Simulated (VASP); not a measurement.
# Li (Fm-3m) in VASP: notebook

The runs below take Li through single point, with PBEsol.

All numbers are computed with VASP 6.6.1; they aren't measurements. Logs are shortened: lines on timing, memory, paths and dates and some standing lists are left out, and cuts for length are marked.

### Step 1. The crystal as given

It takes space group Fm-3m (No. 225, cubic). Conventional cell: a = 4.320 Å, b = 4.320 Å, c = 4.320 Å, α = 90.00°, β = 90.00°, γ = 90.00°. Around Li (site symmetry m-3m) lie 12 Li at 3.05 Å.

This isn't the form of Li at room conditions, which is bcc.

### Step 2. Single point, PBEsol

INCAR reads:

```
SYSTEM = Li
PREC = Accurate ; ENCUT = 520
EDIFF = 1E-7 ; ISMEAR = -1
SIGMA = 0.1 ; LREAL = .FALSE.
LASPH = .TRUE. ; NELM = 80
ALGO = Normal ; ISIF = 2
LWAVE = .FALSE. ; LCHARG = .TRUE.
GGA = PS ; LELF = .TRUE.
LVHAR = .TRUE. ; NBANDS = 8
```

KPOINTS reads:

```
regular mesh
0
G
  14 14 14
  0 0 0
```

POSCAR reads:

```
Li
1.0
    0.0000000000      2.1598254755      2.1598254755
    2.1598254755      0.0000000000      2.1598254755
    2.1598254755      2.1598254755      0.0000000000
Li
1
Direct
    0.0000000000      0.0000000000      0.0000000000
```

Potentials or basis: VASP PAW PBE potentials, release 64 (Li_sv).

Run with:

```sh
> cat potpaw_PBE.64/Li_sv/POTCAR > POTCAR
> mpirun -np 1 vasp_std > vasp.out
```

OUTCAR:

```text
SYSTEM = Li
   PREC = Accurate
   ENCUT = 520
   EDIFF = 1E-7
   ISMEAR = -1
   LREAL = .FALSE.
   LASPH = .TRUE.
   NELM = 80
   ISIF = 2
   GGA = PS

 ion  position               nearest neighbor table
   1  0.000  0.000  0.000-

  LATTYP: Found a face centered cubic cell.
 ALAT       =     4.3196509510

  Lattice vectors:

 A1 = (   0.0000000000,   2.1598254755,   2.1598254755)
 A2 = (   2.1598254755,   0.0000000000,   2.1598254755)
 A3 = (   2.1598254755,   2.1598254755,   0.0000000000)

Analysis of symmetry for initial positions (statically):
=====================================================================
 Subroutine PRICEL returns:
 Original cell was already a primitive cell.

 Routine SETGRP: Setting up the symmetry group for a
 face centered cubic supercell.

 Subroutine GETGRP returns: Found 48 space group operations
 (whereof 48 operations were pure point group operations)
 out of a pool of 48 trial point group operations.

The static configuration has the point symmetry O_h .

Analysis of symmetry for dynamics (positions and initial velocities):
=====================================================================
 Subroutine PRICEL returns:
 Original cell was already a primitive cell.

 Routine SETGRP: Setting up the symmetry group for a
 face centered cubic supercell.

 Subroutine GETGRP returns: Found 48 space group operations
 (whereof 48 operations were pure point group operations)
 out of a pool of 48 trial point group operations.

The dynamic configuration has the point symmetry O_h .

 Subroutine INISYM returns: Found 48 space group operations
 (whereof 48 operations are pure point group operations),
 and found     1 'primitive' translations

----------------------------------------------------------------------------------------

                                     Primitive cell

  volume of cell :      20.1505

  direct lattice vectors                    reciprocal lattice vectors
     0.000000000  2.159825475  2.159825475    -0.231500186  0.231500186  0.231500186
     2.159825475  0.000000000  2.159825475     0.231500186 -0.231500186  0.231500186
     2.159825475  2.159825475  0.000000000     0.231500186  0.231500186 -0.231500186

  length of vectors
     3.054454480  3.054454480  3.054454480     0.400970085  0.400970085  0.400970085

  position of ions in fractional coordinates (direct lattice)
     0.000000000  0.000000000  0.000000000

  ion indices of the primitive-cell ions
   primitive index   ion index
                 1           1

----------------------------------------------------------------------------------------

 KPOINTS: regular mesh

Automatic generation of k-mesh.
 Grid dimensions read from file:
 generate k-points for:   14   14   14

 Generating k-lattice:

  Cartesian coordinates                     Fractional coordinates (reciprocal lattice)
    -0.016535728  0.016535728  0.016535728     0.071428571  0.000000000  0.000000000
     0.016535728 -0.016535728  0.016535728     0.000000000  0.071428571  0.000000000
     0.016535728  0.016535728 -0.016535728     0.000000000  0.000000000  0.071428571

  Length of vectors
     0.028640720  0.028640720  0.028640720

  Shift w.r.t. Gamma in fractional coordinates (k-lattice)
     0.000000000  0.000000000  0.000000000

 Subroutine IBZKPT returns following result:
 ===========================================

 Found    104 irreducible k-points:

 Following reciprocal coordinates:
            Coordinates               Weight
  0.000000  0.000000  0.000000      1.000000
  0.071429  0.000000  0.000000      8.000000
  0.142857  0.000000  0.000000      8.000000
  0.214286  0.000000  0.000000      8.000000
  0.285714  0.000000  0.000000      8.000000
  0.357143  0.000000  0.000000      8.000000
[... 16 lines left out ...]
  0.214286  0.142857  0.000000     24.000000
  0.285714  0.142857  0.000000     24.000000
 [... further k-points ...]
   k-points           NKPTS =    104   k-points in BZ     NKDIM =    104   number of bands    NBANDS=      8
   number of dos      NEDOS =    301   number of ions     NIONS =      1
   total plane-waves  NPLWV =  13824
   dimension x,y,z NGX =    24 NGY =   24 NGZ =   24
   dimension x,y,z NGXF=    48 NGYF=   48 NGZF=   48
   ions per type =               1
   NGX,Y,Z   is equivalent  to a cutoff of  13.06, 13.06, 13.06 a.u.
   NGXF,Y,Z  is equivalent  to a cutoff of  26.13, 26.13, 26.13 a.u.
 SYSTEM =  Li
   PREC   = accura    normal or accurate (medium, high low for compatibility)
   ISTART =      0    job   : 0-new  1-cont  2-samecut
   ICHARG =      2    charge: 1-file 2-atom 10-const
   ISPIN  =      1    spin polarized calculation?
   LNONCOLLINEAR =      F non collinear calculations
   LSORBIT =      F    spin-orbit coupling
   LASPH  =      T    aspherical Exc in radial PAW
   ENCUT  =  520.0 eV  38.22 Ry    6.18 a.u.   5.68  5.68  5.68*2*pi/ulx,y,z
   NELM   =     80;   NELMIN=  2; NELMDL= -5     # of ELM steps
   EDIFF  = 0.1E-06   stopping-criterion for ELM
   LREAL  =      F    real-space projection
   EDIFFG = 0.1E-05   stopping-criterion for IOM
   NSW    =      0    number of steps for IOM
   IBRION =     -1    ionic relax: 0-MD 1-quasi-New 2-CG
   NFREE  =      0    steps in history (QN), initial steepest desc. (CG)
   ISIF   =      2    stress and relaxation
   ISYM   =      2    0-nonsym 1-usesym 2-fastsym
   POTIM  = 0.5000    time-step for ionic-motion
   TEBEG  =    0.0;   TEEND  =   0.0 temperature during run
   PSTRESS=    0.0 pullay stress
   NELECT =       3.0000    total number of electrons
   NUPDOWN=      -1.0000    fix difference up-down
   EMIN   =  10.00;   EMAX   =-10.00  energy-range for DOS
   EFERMI =   0.00;   METHOD = LEGACY
   ISMEAR =    -1;   SIGMA  =   0.10  broadening in eV -4-tet -1-fermi 0-gaus
   EFERMI_NEDOS =   21; number of points for ismear=-14 and -15
   IALGO  =     38    algorithm
   IMIX   =      4    mixing-type and parameters
     AMIX     =   0.40;   BMIX     =  1.00
     AMIX_MAG =   1.60;   BMIX_MAG =  1.00
  volume/ion in A,a.u.               =      20.15       135.98
  Fermi-wavevector in a.u.,A,eV,Ry     =   0.867667  1.639654 10.243100  0.752847
  Thomas-Fermi vector in A             =   1.986235
   LORBIT       =      0    0 simple, 1 ext, 2 COOP (PROOUT), +10 PAW based schemes
   GGA     = PS    functional components
   LHFCALC =     F    Hartree Fock is set to
   AEXX    =    0.0000 exact exchange contribution
   IVDW    =     0    specifies the selected vdW correction
   LEPSILON=     F    determine dielectric tensor
   LRPA    =     F    only Hartree local field effects (RPA)
 non-spin polarized calculation
  energy-cutoff  :      520.00
  volume of cell :       20.15
 maximum number of plane-waves:       553
   NGX = 11   NGY = 11   NGZ = 11

 number of electron       2.9999995 magnetization

 Free energy of the ion-electron system (eV)
  ---------------------------------------------------
  ext. energy  EPLUGINS =         0.00000000
  ---------------------------------------------------
  free energy    TOTEN  =        -1.97699213 eV

  energy without entropy =       -1.96265637  energy(sigma->0) =       -1.96982425

 E-fermi :   0.6235     XC(G=0):  -7.0320

 val. band max:        0.6229151474   @ k =   0.5000   0.0000   0.0000
 cond. band min:       0.6498601350   @ k =   0.5000   0.3571   0.1429
 fundamental gap:      0.0269449876
 Fermi energy:         0.6234868716

 k-point     1 :       0.0000    0.0000    0.0000
  band No.  band energies     occupation
      1     -45.2592      2.00000
      2      -2.9193      2.00000
      3      15.0765      0.00000
      4      15.0765      0.00000
      5      15.0765      0.00000
      6      18.9301      0.00000
      7      18.9301      0.00000
      8      18.9301      0.00000

 k-point     2 :       0.0714    0.0000    0.0000
  band No.  band energies     occupation
      1     -45.2582      2.00000
      2      -2.8279      2.00000
      3      14.0714      0.00000
      4      14.8664      0.00000
      5      14.8664      0.00000
      6      18.2077      0.00000
      7      19.3008      0.00000
      8      19.3008      0.00000

 k-point     3 :       0.1429    0.0000    0.0000
  band No.  band energies     occupation
      1     -45.2555      2.00000
      2      -2.5541      2.00000
      3      11.9688      0.00000
      4      14.4266      0.00000
      5      14.4266      0.00000
      6      18.2174      0.00000
      7      20.0271      0.00000
      8      20.0271      0.00000

 k-point     4 :       0.2143    0.0000    0.0000
  band No.  band energies     occupation
      1     -45.2517      2.00000
      2      -2.0988      2.00000
      3       9.7310      0.00000
      4      13.9951      0.00000
      5      13.9951      0.00000
      6      18.5396      0.00000
      7      19.8614      0.00000
      8      19.8614      0.00000

 k-point     5 :       0.2857    0.0000    0.0000
  band No.  band energies     occupation
      1     -45.2473      2.00000
      2      -1.4673      2.00000
      3       7.6336      0.00000
      4      13.6692      0.00000
      5      13.6692      0.00000
      6      18.6284      0.00000
      7      18.9039      0.00000
      8      18.9039      0.00000

 k-point     6 :       0.3571    0.0000    0.0000
  band No.  band energies     occupation
      1     -45.2434      2.00000
      2      -0.6839      2.00000
      3       5.7758      0.00000
      4      13.4672      0.00000
      5      13.4672      0.00000
      6      18.0379      0.00000
      7      18.0379      0.00000
      8      18.3055      0.00000

 k-point     7 :       0.4286    0.0000    0.0000
  band No.  band energies     occupation
      1     -45.2407      2.00000
      2       0.1542      1.98184
      3       4.2847      0.00000
      4      13.3698      0.00000
      5      13.3698      0.00000
      6      17.4684      0.00000
      7      17.4684      0.00000
      8      17.9985      0.00000

 k-point     8 :       0.5000    0.0000    0.0000
  band No.  band energies     occupation
      1     -45.2397      2.00000
      2       0.6229      1.00286
      3       3.5978      0.00000
      4      13.3432      0.00000
      5      13.3433      0.00000
      6      17.2699      0.00000
      7      17.2699      0.00000
      8      17.8858      0.00000

 k-point     9 :       0.0714    0.0714    0.0000
  band No.  band energies     occupation
      1     -45.2579      2.00000
      2      -2.7974      2.00000
      3      14.2563      0.00000
      4      14.2563      0.00000
      5      15.0737      0.00000
      6      17.1860      0.00000
      7      19.9828      0.00000
      8      19.9828      0.00000

 k-point    10 :       0.1429    0.0714    0.0000
  band No.  band energies     occupation
      1     -45.2558      2.00000
      2      -2.5839      2.00000
      3      12.6913      0.00000
      4      13.6174      0.00000
      5      15.0145      0.00000
      6      16.9764      0.00000
      7      20.0083      0.00000
      8      20.6433      0.00000
[... 78 lines left out ...]
 k-point    18 :      -0.2857    0.0714    0.0000
  band No.  band energies     occupation
      1     -45.2454      2.00000
      2      -1.1350      2.00000
      3       7.0217      0.00000
      4      12.3590      0.00000
      5      14.1176      0.00000
      6      17.5078      0.00000
      7      18.2497      0.00000
      8      20.0600      0.00000

 k-point    19 :      -0.2143    0.0714    0.0000
  band No.  band energies     occupation
      1     -45.2496      2.00000
      2      -1.8240      2.00000
      3       9.0353      0.00000
      4      12.5628      0.00000
      5      14.5975      0.00000
      6      18.2730      0.00000
      7      19.0405      0.00000
      8      19.5324      0.00000

 k-point    20 :      -0.1429    0.0714    0.0000
  band No.  band energies     occupation
      1     -45.2537      2.00000
      2      -2.3405      2.00000
      3      11.2078      0.00000
      4      12.9563      0.00000
      5      15.0031      0.00000
      6      18.2015      0.00000
      7      19.6616      0.00000
      8      20.1646      0.00000

 k-point    21 :      -0.0714    0.0714    0.0000
  band No.  band energies     occupation
      1     -45.2567      2.00000
      2      -2.6756      2.00000
      3      13.2519      0.00000
      4      13.6034      0.00000
      5      15.1619      0.00000
      6      17.9402      0.00000
      7      19.2582      0.00000
      8      20.6284      0.00000

 k-point    22 :       0.1429    0.1429    0.0000
  band No.  band energies     occupation
      1     -45.2544      2.00000
      2      -2.4302      2.00000
      3      12.8542      0.00000
      4      12.8542      0.00000
      5      15.0181      0.00000
      6      15.3973      0.00000
      7      18.1806      0.00000
      8      22.0226      0.00000

 k-point    23 :       0.2143    0.1429    0.0000
  band No.  band energies     occupation
      1     -45.2515      2.00000
      2      -2.0930      2.00000
      3      11.2928      0.00000
      4      12.2451      0.00000
      5      14.7439      0.00000
      6      15.4074      0.00000
      7      16.9650      0.00000
      8      22.8193      0.00000

 k-point    24 :       0.2857    0.1429    0.0000
  band No.  band energies     occupation
      1     -45.2477      2.00000
      2      -1.5732      2.00000
      3       9.1950      0.00000
      4      11.8306      0.00000
      5      14.0432      0.00000
      6      15.2737      0.00000
      7      17.4051      0.00000
      8      22.3982      0.00000

 [... further k-points ...]

------------------------ aborting loop because EDIFF is reached ----------------------------------------

  FORCE on cell =-STRESS in cart. coord.  units (eV):
  Direction    XX          YY          ZZ          XY          YZ          ZX
  --------------------------------------------------------------------------------------
  -------------------------------------------------------------------------------------
  Total       -0.0068184     -0.0068184     -0.0068184      0.0000000      0.0000000      0.0000000
  in kB       -0.5421372     -0.5421372     -0.5421372      0.0000000      0.0000000      0.0000000
  external PRESSURE =      -0.5421372 kB  Pullay stress =       0.0000000 kB

 VOLUME and BASIS-vectors are now :
 -----------------------------------------------------------------------------
  energy-cutoff  :      520.00
  volume of cell :       20.15
      direct lattice vectors                 reciprocal lattice vectors
     0.000000000  2.159825475  2.159825475    -0.231500186  0.231500186  0.231500186
     2.159825475  0.000000000  2.159825475     0.231500186 -0.231500186  0.231500186
     2.159825475  2.159825475  0.000000000     0.231500186  0.231500186 -0.231500186

 POSITION                                       TOTAL-FORCE (eV/Angst)
 -----------------------------------------------------------------------------------
      0.00000      0.00000      0.00000        -0.000000     -0.000000     -0.000000
 -----------------------------------------------------------------------------------
    total drift:                               -0.000000     -0.000000     -0.000000

  FREE ENERGIE OF THE ION-ELECTRON SYSTEM (eV)
  ---------------------------------------------------
  free  energy   TOTEN  =        -1.9769921298 eV

  energy  without entropy=       -1.9626563719  energy(sigma->0) =       -1.96982425
```

Wall time 7.7 s (1 thread of AMD EPYC 9R45 (Zen 5), shared host); peak memory 0.1 GiB.

What came out:

- Free energy: -1.9770 eV
- Band gap on the k mesh: none (metal or under the smearing width)

Caveat: the cutoff is under 1.25 times the usual one of these potentials, so pressure, stress and relaxed cells hold a basis-set (Pulay) error; the PAW data sets were made with another functional, which shifts forces and pressure a little.

### Step 3. Single point, PBEsol

INCAR reads:

```
PREC     = Accurate       # precision mode
ENCUT    = 520            # plane-wave cutoff, eV
EDIFF    = 1E-6           # SCF threshold, eV
ISMEAR   = -1             # smearing method
SIGMA    = 0.1            # smearing width, eV
LREAL    = False          # projectors in reciprocal space
LASPH    = True           # aspherical terms in the spheres
NELM     = 80             # most SCF steps
ALGO     = Normal         # electronic algorithm
ISIF     = 2              # what is computed and relaxed
LWAVE    = False          # write WAVECAR
LCHARG   = True           # write CHGCAR
GGA      = PS             # functional
LELF     = True           # ELF
LVHAR    = True         
NBANDS   = 8              # bands
```

KPOINTS reads:

```
regular mesh
0
Gamma
  14 14 14
```

POSCAR is that of step 2.

Potentials or basis: VASP PAW PBE potentials, release 64 (Li_sv).

Run with:

```sh
> cat potpaw_PBE.64/Li_sv/POTCAR > POTCAR
> mpirun -np 1 vasp_std > vasp.out
```

OUTCAR:

```text
PREC = Accurate
   ENCUT = 520
   EDIFF = 1E-6
   ISMEAR = -1
   LREAL = False
   LASPH = True
   NELM = 80
   ISIF = 2
   GGA = PS

 ion  position               nearest neighbor table
   1  0.000  0.000  0.000-

  LATTYP: Found a face centered cubic cell.
 ALAT       =     4.3196509510

  Lattice vectors:

 A1 = (   0.0000000000,   2.1598254755,   2.1598254755)
 A2 = (   2.1598254755,   0.0000000000,   2.1598254755)
[... 441 lines left out ...]
      6      15.2737      0.00000
      7      17.4051      0.00000
      8      22.3982      0.00000

 [... further k-points ...]

------------------------ aborting loop because EDIFF is reached ----------------------------------------

  FORCE on cell =-STRESS in cart. coord.  units (eV):
  Direction    XX          YY          ZZ          XY          YZ          ZX
  --------------------------------------------------------------------------------------
  -------------------------------------------------------------------------------------
  Total       -0.0067834     -0.0067834     -0.0067834      0.0000000     -0.0000000     -0.0000000
  in kB       -0.5393494     -0.5393494     -0.5393494      0.0000000     -0.0000000     -0.0000000
  external PRESSURE =      -0.5393494 kB  Pullay stress =       0.0000000 kB

 VOLUME and BASIS-vectors are now :
 -----------------------------------------------------------------------------
  energy-cutoff  :      520.00
  volume of cell :       20.15
      direct lattice vectors                 reciprocal lattice vectors
     0.000000000  2.159825475  2.159825475    -0.231500186  0.231500186  0.231500186
     2.159825475  0.000000000  2.159825475     0.231500186 -0.231500186  0.231500186
     2.159825475  2.159825475  0.000000000     0.231500186  0.231500186 -0.231500186

 POSITION                                       TOTAL-FORCE (eV/Angst)
 -----------------------------------------------------------------------------------
      0.00000      0.00000      0.00000         0.000000     -0.000000     -0.000000
 -----------------------------------------------------------------------------------
    total drift:                               -0.000000     -0.000000     -0.000000

  FREE ENERGIE OF THE ION-ELECTRON SYSTEM (eV)
  ---------------------------------------------------
  free  energy   TOTEN  =        -1.9769921687 eV

  energy  without entropy=       -1.9626564095  energy(sigma->0) =       -1.96982429
```

Run time: 7.1 s. Hardware: 1 thread of AMD EPYC 9R45 (Zen 5), shared host; peak memory 0.1 GiB.

What came out:

- Free energy: -1.9770 eV
- Band gap on the k mesh: none (metal or under the smearing width)

Caveat: the cutoff is under 1.25 times the usual one of these potentials, so pressure, stress and relaxed cells hold a basis-set (Pulay) error; the PAW data sets were made with another functional, which shifts forces and pressure a little.
